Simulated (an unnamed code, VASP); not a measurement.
## Sb (Antimony): VASP beside the unnamed code

Wanted: the spread between two codes on one cell, functional and k mesh.

Method: plane waves, with VASP 6.6.1 beside it; single point at PBEsol and single point at PBE, in the unnamed code.

## 1. The structure

Symmetry: R-3m, No. 166, trigonal system. The conventional cell has a = 4.308 Å, b = 4.308 Å, c = 11.274 Å, α = 90.00°, β = 90.00°, γ = 120.00°. Nearest to Sb lie 3 Sb at 2.91 Å.

## 2. The unnamed code: single point, PBEsol

The unnamed code runs on its default PAW (the set named soft_2) files.

A single point gives forces, pressure and levels at one fixed geometry, so differences don't come from the geometry; what else differs is listed under the comparison.

File input.yaml:

```yaml
crystal:
  lattice:
    - [2.1542, 1.2437279499, 3.758]
    - [-2.1542, 1.2437279499, 3.758]
    - [0.0, -2.4874558998, 3.758]
  atoms:
    - { symbol: Sb, position: [0.76651, 0.76651, 0.76651] }
    - { symbol: Sb, position: [0.23349, 0.23349, 0.23349] }
hamiltonian:
  xc: pbesol
  pseudopotentials: { kind: paw }
kpoints:
  mp_grid: { grid: [6, 6, 6] }
scf:
  occupations: { method: gaussian, width: 0.05 }
  n_extra_bands: 4
output:
  forces: true
  stress: true
  eigenvalues: true
```

Started as:

```sh
dft run input.yaml --threads 2 --pin off --max-ram 4608MiB --backend cpu --events-out ev --progress --plain --runs-dir out
```

Numbers of over 12 decimals in the logs are rounded to 6 here.

The log of the run:

```text
scf.n_extra_bands = 4 over 15 filled bands (N_el = 30.0): the run solves 19 bands
Engine: dft, aarch64-unknown-linux-gnu
Pseudopotentials: kind: paw
Pseudopotential: Sb, paw, valence charge 15, recommended cutoff 420 eV (normal), Sb.paw
Functional definition: PBEsol
  exchange = pbesol_x
  correlation = pbesol_c
Crystal: 2 atoms, lattice volume = 60.411 Å³
Basis set: ecut = 420 eV, 1195 PW (Γ), exchange–correlation on 64×64×64 points (8 copies of the dense FFT grid, shifted against one another)
Bands: 19, of which v1, the nominal top of the filled ones, is band 15 counted from 1 (14 counted from 0)
Symmetry: 12 space group operations
Space group: R-3m (ITA 166), of the structure as read, at distance tolerance 3.9e-5 Å
k-points: 32 of 216
Non-local potential: Sb, projectors of the file, l = 0: 2, l = 1: 2, l = 2: 2, l = 3: 2
PAW form: soft (Blöchl's): semilocal exchange-correlation on the pseudo side does not see the compensation charge
PAW frozen core: Sb, regenerated for the run's functional, and the local potential with it (the file was generated under x = pbe(κ = 0.804, μ = 0.219515), c = pbe(β = 0.066725))
PAW one-centre angular grid: Sb, 590 points (default); XC on 64 Gauss nodes
Initial density: superposition of atomic densities (neutral atoms: chi_scale 0, normalization atom), corrected by the library's trained network
Initial wavefunctions: pseudopotential atomic-orbital guess
Functional: x = pbesol(κ = 0.804, μ = 0.123457), c = pbesol(β = 0.046)
SCF iter   1: F=—  HF=-12816.187141 eV  |F-HF|=—  |Δ(HF+E_count)|=         —  Δρ=2.53e-3  dr2=2.21e-3  ethr=1.77e-3  ⟨swp⟩=6.2  Hψ=3182  notcnv=0
preconditioner: auto → none  [insulator: Δε(μ)=0.284 eV  Ē_g=8.669 eV  σ=0.050 eV  W_gap=0.51  n_scr=14 (ndim 8)  ℏωp=15.1 eV  f_vac=0.002  D(μ)=0.66/eV (n_scr^D=0)  ε∞_Penn≈4.0]
SCF iter   2: F=—  HF=-12816.184829 eV  |F-HF|=—  |Δ(HF+E_count)|=   2.31e-3  Δρ=1.31e-3  dr2=5.31e-4  ethr=7.37e-6  ⟨swp⟩=2.9  Hψ=1402  notcnv=0
SCF iter   3: F=—  HF=-12816.184842 eV  |F-HF|=—  |Δ(HF+E_count)|=   1.33e-5  Δρ=5.38e-4  dr2=2.13e-4  ethr=1.77e-6  ⟨swp⟩=2.0  Hψ=1089  notcnv=0
SCF iter   4: F=—  HF=-12816.184746 eV  |F-HF|=—  |Δ(HF+E_count)|=   9.66e-5  Δρ=1.47e-4  dr2=1.16e-5  ethr=7.09e-7  ⟨swp⟩=2.0  Hψ=1088  notcnv=0
SCF iter   5: F=—  HF=-12816.184745 eV  |F-HF|=—  |Δ(HF+E_count)|=   6.17e-7  Δρ=1.47e-4  dr2=7.93e-6  ethr=3.87e-8  ⟨swp⟩=2.0  Hψ=1089  notcnv=0
SCF iter   6: F=—  HF=-12816.184741 eV  |F-HF|=—  |Δ(HF+E_count)|=   4.41e-6  Δρ=5.69e-5  dr2=1.20e-6  ethr=2.64e-8  ⟨swp⟩=2.0  Hψ=928  notcnv=0
SCF iter   7: F=-12816.184740 eV  HF=-12816.184740 eV  |F-HF|=4.50e-8  |Δ(HF+E_count)|=   7.22e-7  Δρ=1.12e-5  dr2=3.90e-8  ethr=3.33e-10  ⟨swp⟩=3.7  Hψ=2812  notcnv=0
SCF 1 converged in 7 iterations: F = -12816.184740 eV  dr2 = 3.90e-8
  greatest PAW one-centre occupation: 0.996 electrons in one spin orbital (limit 2), on the Sb atom at site 1 (counted from 0), in its partial waves of l = 2
SCF converged after 7 iterations
Free energy (F): -12816.184740 eV
Harris-Foulkes:  -12816.184740 eV  (|F-HF|=4.50e-8)
Internal energy: -12816.183927 eV  (E = F + TS)
E sigma→0 (E₀):  -12816.184334 eV
Entropy (-TS):   -0.000813 eV (-0.406 meV/atom)
Fermi energy:    9.979542 eV
--- Per-component energies (eV) ---
  E_band       = -341.532400
  E_kinetic    = 414.882053
  E_local      = -3198.115807  (includes V_loc(G=0)·N_el)
  E_nonlocal   = 728.046635
  E_hartree    = 1447.316446
  E_xc         = -275.096013
  E_vxc        = -193.385262  (∫ρ·V_xc dr)
  E_paw        = -8999.010898  (= ΣΔE_a)
  E_vpaw       = -987.606098  (= ΣTr[D̂ρ^β])
  E_aug_tail   = -0.000004  (compensation charges beyond the density's cutoff)
  E_ewald      = -2934.870052
  E_core_change = 0.663714  (= ΣΔE_core)
  E_smearing   = -0.000813  (= −TS)
  E_closure    = -0.000000  (closes the sum)
  Σ components = -12816.184740   (vs F -12816.184740, Δ=0.00e0)
--- Forces (eV/Å), atoms counted from 1 ---
  atom   1  Sb     0.00000000     0.00000000    -0.00815144
  atom   2  Sb     0.00000000    -0.00000000     0.00815144
  max |Σ_I F_I| component: 4.63e-18 eV/Å
--- Stress (GPa, compression-positive) ---
        0.215932      -0.000000       0.000000
        0.000000       0.215932       0.000000
        0.000000       0.000000      -0.093444
  P = ⅓ Tr σ = 0.1128 GPa (1.128 kbar)
--- Band table (eV; the first three rows and the last of 32) ---
  k-point 0: bands = [... 11 lower, 5.0844, 7.8701, 8.1497, 8.1497, 12.0168, 12.6295, 12.6295, 15.0482]
  k-point 1: bands = [... 11 lower, 3.9232, 7.9139, 8.0849, 8.5574, 11.7179, 11.9090, 11.9602, 14.4511]
  k-point 2: bands = [... 11 lower, 1.8854, 7.9870, 8.0137, 9.0832, 10.6034, 10.6757, 10.8785, 15.5568]
  k-point 31: bands = [... 11 lower, 0.9163, 8.6350, 8.6350, 9.4391, 10.0577, 10.0577, 11.0073, 16.8938]
```

Elapsed: 2.3 s, on 2 threads of Arm Neoverse N1, shared host; peak memory 0.33 GiB; 4 s of CPU time.

Reading the cycles: dr2 is the Hartree energy of the density residual (eV), the measure of convergence; HF is the Harris–Foulkes estimate of the energy, which meets the free energy F at convergence.

The run ends at a pressure of 0.11 GPa, with forces up to 0.0082 eV/Å.

## 3. VASP: single point, PBEsol

The same cell, functional, mesh and smearing now go to VASP, with its own data sets and cutoff.

Lines of VASP's logs that name or quote its potential files are left out.

File INCAR:

```
SYSTEM = Sb
PREC = Accurate
ENCUT = 400
EDIFF = 1E-05
NELM = 100
ISMEAR = 0
SIGMA = 0.05
LREAL = .FALSE.
ALGO = Normal
GGA = PS
NBANDS = 11
LORBIT = 11
LWAVE = .FALSE.
LCHARG = .FALSE.
KPAR = 2
```

File POSCAR:

```
Sb
1.0
    2.1542000000      1.2437279499      3.7580000000
   -2.1542000000      1.2437279499      3.7580000000
    0.0000000000     -2.4874558998      3.7580000000
Sb
2
Direct
    0.7665100000      0.7665100000      0.7665100000
    0.2334900000      0.2334900000      0.2334900000
```

File KPOINTS:

```
Automatic mesh
0
Gamma
6 6 6
0 0 0
```

The projector-augmented-wave data sets are Sb (PBE family, release 64).

Started as:

```sh
mpirun -np 2 vasp_std
```

The log of the run:

```text
[banner, memory and clock lines left out]
running    2 mpi-ranks, on    1 nodes
 distrk:  each k-point on    1 cores,    2 groups
 distr:  one band on    1 cores,    1 groups

 POSCAR found type information on POSCAR Sb
 POSCAR found :  1 types and       2 ions
|                                                                             |
|               ----> ADVICE to this user running VASP <----                  |
|                                                                             |
|     You enforced a specific xc type in the INCAR file but a different       |
|     [... a line on the potential file left out ...]
|     I HOPE YOU KNOW WHAT YOU ARE DOING!                                     |
|                                                                             |

 LDA part: xc-table for (Slater+PW92), standard interpolation
 POSCAR, INCAR and KPOINTS ok, starting setup
 FFT: planning ... GRIDC
 FFT: planning ... GRID_SOFT
 FFT: planning ... GRID
 WAVECAR not read
 entering main loop
       N       E                     dE             d eps       ncg     rms          rms(c)
DAV:   1     0.279589771867E+02    0.27959E+02   -0.31299E+03   704   0.578E+02
DAV:   2    -0.768751329552E+01   -0.35646E+02   -0.34831E+02   890   0.103E+02
DAV:   3    -0.913513852121E+01   -0.14476E+01   -0.14419E+01   861   0.229E+01
DAV:   4    -0.914585611569E+01   -0.10718E-01   -0.10716E-01   803   0.246E+00
DAV:   5    -0.914598694283E+01   -0.13083E-03   -0.13083E-03   805   0.289E-01    0.291E+00
DAV:   6    -0.913522735739E+01    0.10760E-01   -0.24138E-03   800   0.297E-01    0.174E+00
DAV:   7    -0.912881848739E+01    0.64089E-02   -0.59365E-03   776   0.460E-01    0.527E-02
DAV:   8    -0.912886357853E+01   -0.45091E-04   -0.14355E-04   791   0.854E-02    0.126E-02
DAV:   9    -0.912886905777E+01   -0.54792E-05   -0.68246E-06   595   0.181E-02
   1 F= -.91288691E+01 E0= -.91284637E+01  d E =-.810692E-03
```

Parts of OUTCAR (step 3):

```text
ion  position               nearest neighbor table
   1  0.767  0.767  0.767-   2 2.91   2 2.91   2 2.91   2 3.35   2 3.35   2 3.35
   2  0.233  0.233  0.233-   1 2.91   1 2.91   1 2.91   1 3.35   1 3.35   1 3.35

  LATTYP: Found a trigonal (rhomboedric) cell.
 ALAT       =     4.5066618304
 COS(alpha) =     0.5430253624

 Subroutine GETGRP returns: Found 12 space group operations
 (whereof 12 operations were pure point group operations)

The static configuration has the point symmetry D_3d.

 Found     32 irreducible k-points:

   k-points           NKPTS =     32   k-points in BZ     NKDIM =     32   number of bands    NBANDS=     11

   dimension x,y,z NGX =    30 NGY =   30 NGZ =   30
   dimension x,y,z NGXF=    60 NGYF=   60 NGZF=   60

   ENCUT  =  400.0 eV  29.40 Ry    5.42 a.u.   7.35  7.35  7.35*2*pi/ulx,y,z

   NELECT =      10.0000    total number of electrons

 k-points in reciprocal lattice and weights: Automatic mesh
   0.00000000  0.00000000  0.00000000       0.005
   0.16666667 -0.00000000 -0.00000000       0.028
   0.33333333 -0.00000000 -0.00000000       0.028
   0.50000000 -0.00000000  0.00000000       0.014
   0.16666667  0.16666667 -0.00000000       0.028
   0.33333333  0.16666667  0.00000000       0.056
   0.50000000  0.16666667 -0.00000000       0.056
  -0.33333333  0.16666667  0.00000000       0.056
  -0.16666667  0.16666667  0.00000000       0.028
[...]
-0.33333333  0.50000000  0.33333333       0.028
   0.50000000  0.50000000  0.50000000       0.005

 average (electrostatic) potential at core
       1 -85.6821       2 -85.6821

 E-fermi :   7.1854

 k-point     1 :       0.0000    0.0000    0.0000
  band No.  band energies     occupation
      1      -5.6004      2.00000
      2       2.3235      2.00000
      3       5.0749      2.00000
      4       5.3480      2.00000
      5       5.3480      2.00000
      6       9.1971      0.00000
      7       9.8292      0.00000
      8       9.8292      0.00000
      9      12.1969      0.00000
     10      12.1969      0.00000
    ...

 k-point     2 :       0.1667   -0.0000   -0.0000
  band No.  band energies     occupation
      1      -5.2940      2.00000
      2       1.1467      2.00000
      3       5.1162      2.00000
      4       5.2812      2.00000
      5       5.7685      2.00000
      6       8.9118      0.00000
      7       9.1144      0.00000
      8       9.1663      0.00000
      9      11.6163      0.00000
     10      12.1442      0.00000
    ...

 k-point     3 :       0.3333   -0.0000   -0.0000
  band No.  band energies     occupation
      1      -4.3934      2.00000
      2      -0.9042      2.00000
      3       5.1896      2.00000
      4       5.2059      2.00000
      5       6.2966      2.00000
      6       7.8071      0.00000
      7       7.8835      0.00000
      8       8.0895      0.00000
      9      12.7231      0.00000
     10      13.5423      0.00000
    ...

  Total        0.1602285      0.1602285      0.0160812     -0.0000000      0.0000000      0.0000000
  in kB        4.2494329      4.2494329      0.4264917     -0.0000000      0.0000000      0.0000000
  external PRESSURE =       2.9751192 kB  Pullay stress =       0.0000000 kB

  energy-cutoff  :      400.00
  volume of cell :       60.41
      direct lattice vectors                 reciprocal lattice vectors
     2.154200000  1.243727950  3.758000000     0.232104726  0.134005726  0.088699663
    -2.154200000  1.243727950  3.758000000    -0.232104726  0.134005726  0.088699663
     0.000000000 -2.487455900  3.758000000     0.000000000 -0.268011452  0.088699663

 POSITION                                       TOTAL-FORCE (eV/Angst)
 -----------------------------------------------------------------------------------
      0.00000      0.00000      8.64163         0.000000     -0.000000     -0.062806
      0.00000      0.00000      2.63237         0.000000      0.000000      0.062806
 -----------------------------------------------------------------------------------
    total drift:                                0.000000      0.000000     -0.000000

  FREE ENERGIE OF THE ION-ELECTRON SYSTEM (eV)
  ---------------------------------------------------
  free  energy   TOTEN  =        -9.1288690578 eV

  energy  without entropy=       -9.1280583658  energy(sigma->0) =       -9.12846371

 total charge
# of ion       s       p       d       tot
------------------------------------------
    1        1.218   1.146   0.035   2.399
    2        1.218   1.146   0.035   2.399
--------------------------------------------------
tot          2.435   2.292   0.071   4.798

[... 3 further parts left out ...]
```

The run ends at a pressure of 0.30 GPa, with forces up to 0.063 eV/Å.

## 4. Side by side

Known differences besides the PAW data sets themselves: the data sets hold 30 valence electrons in the unnamed code (default PAW (the set named soft_2) files) and 10 in VASP; the cutoff is 420 eV in the unnamed code and 400 eV in VASP; the unnamed code makes its cores anew for this functional, VASP keeps those of its PBE data sets; VASP leaves aspherical gradient terms in its spheres out (LASPH is not set), the unnamed code keeps them. Total energies have different zeros and are not compared.

Both answers:

| quantity | unnamed code | VASP | difference |
| --- | --- | --- | --- |
| pressure (GPa) | 0.11 | 0.30 | -0.18 |

Forces (eV/Å; atoms numbered as in POSCAR):

| atom | unnamed code x, y, z | VASP x, y, z |
| --- | --- | --- |
| Sb1 | 0.000, 0.000, -0.008 | 0.000, 0.000, -0.063 |
| Sb2 | 0.000, 0.000, 0.008 | 0.000, 0.000, 0.063 |

The forces differ by 32 meV/Å r.m.s., which is 87.0 % of the r.m.s. force of 0.04 eV/Å (both taken over all components).

## 5. Looking for the cause

The difference is large enough to ask for its cause, so further runs change the set-up of one program at a time, as the table lists.

| run | r.m.s. force difference (meV/Å) |
| --- | --- |
| as above | 32 |
| cores kept as stored, as VASP does, whose cores stay as stored | 32 |
| unnamed code's all-electron LAPW method | 32 |
| unnamed code's larger PAW set (cutoff 430 eV) | 31 |
| norm-conserving potentials (cutoff 1088 eV) | 27 |

Wall times of the further runs, in the table's order: the unnamed code 3 s, the unnamed code 10 s, the unnamed code 2.8 s and the unnamed code 6 s, on 2 threads of Arm Neoverse N1, shared host.

(Continued in part 2 of 2.)

[Lines on the potential files, build, host, timing and source positions are cut from VASP's logs without a mark.]

[Logs are printed without paths, hosts, clocks, repeated set-up lines and the standing remarks that a program may print on its own settings, such as how far it seeks lower states.]

[Hosts, paths, dates, database ids (printed as entryN), source tags and the programs' standing remarks are cut or masked in the printed files.]
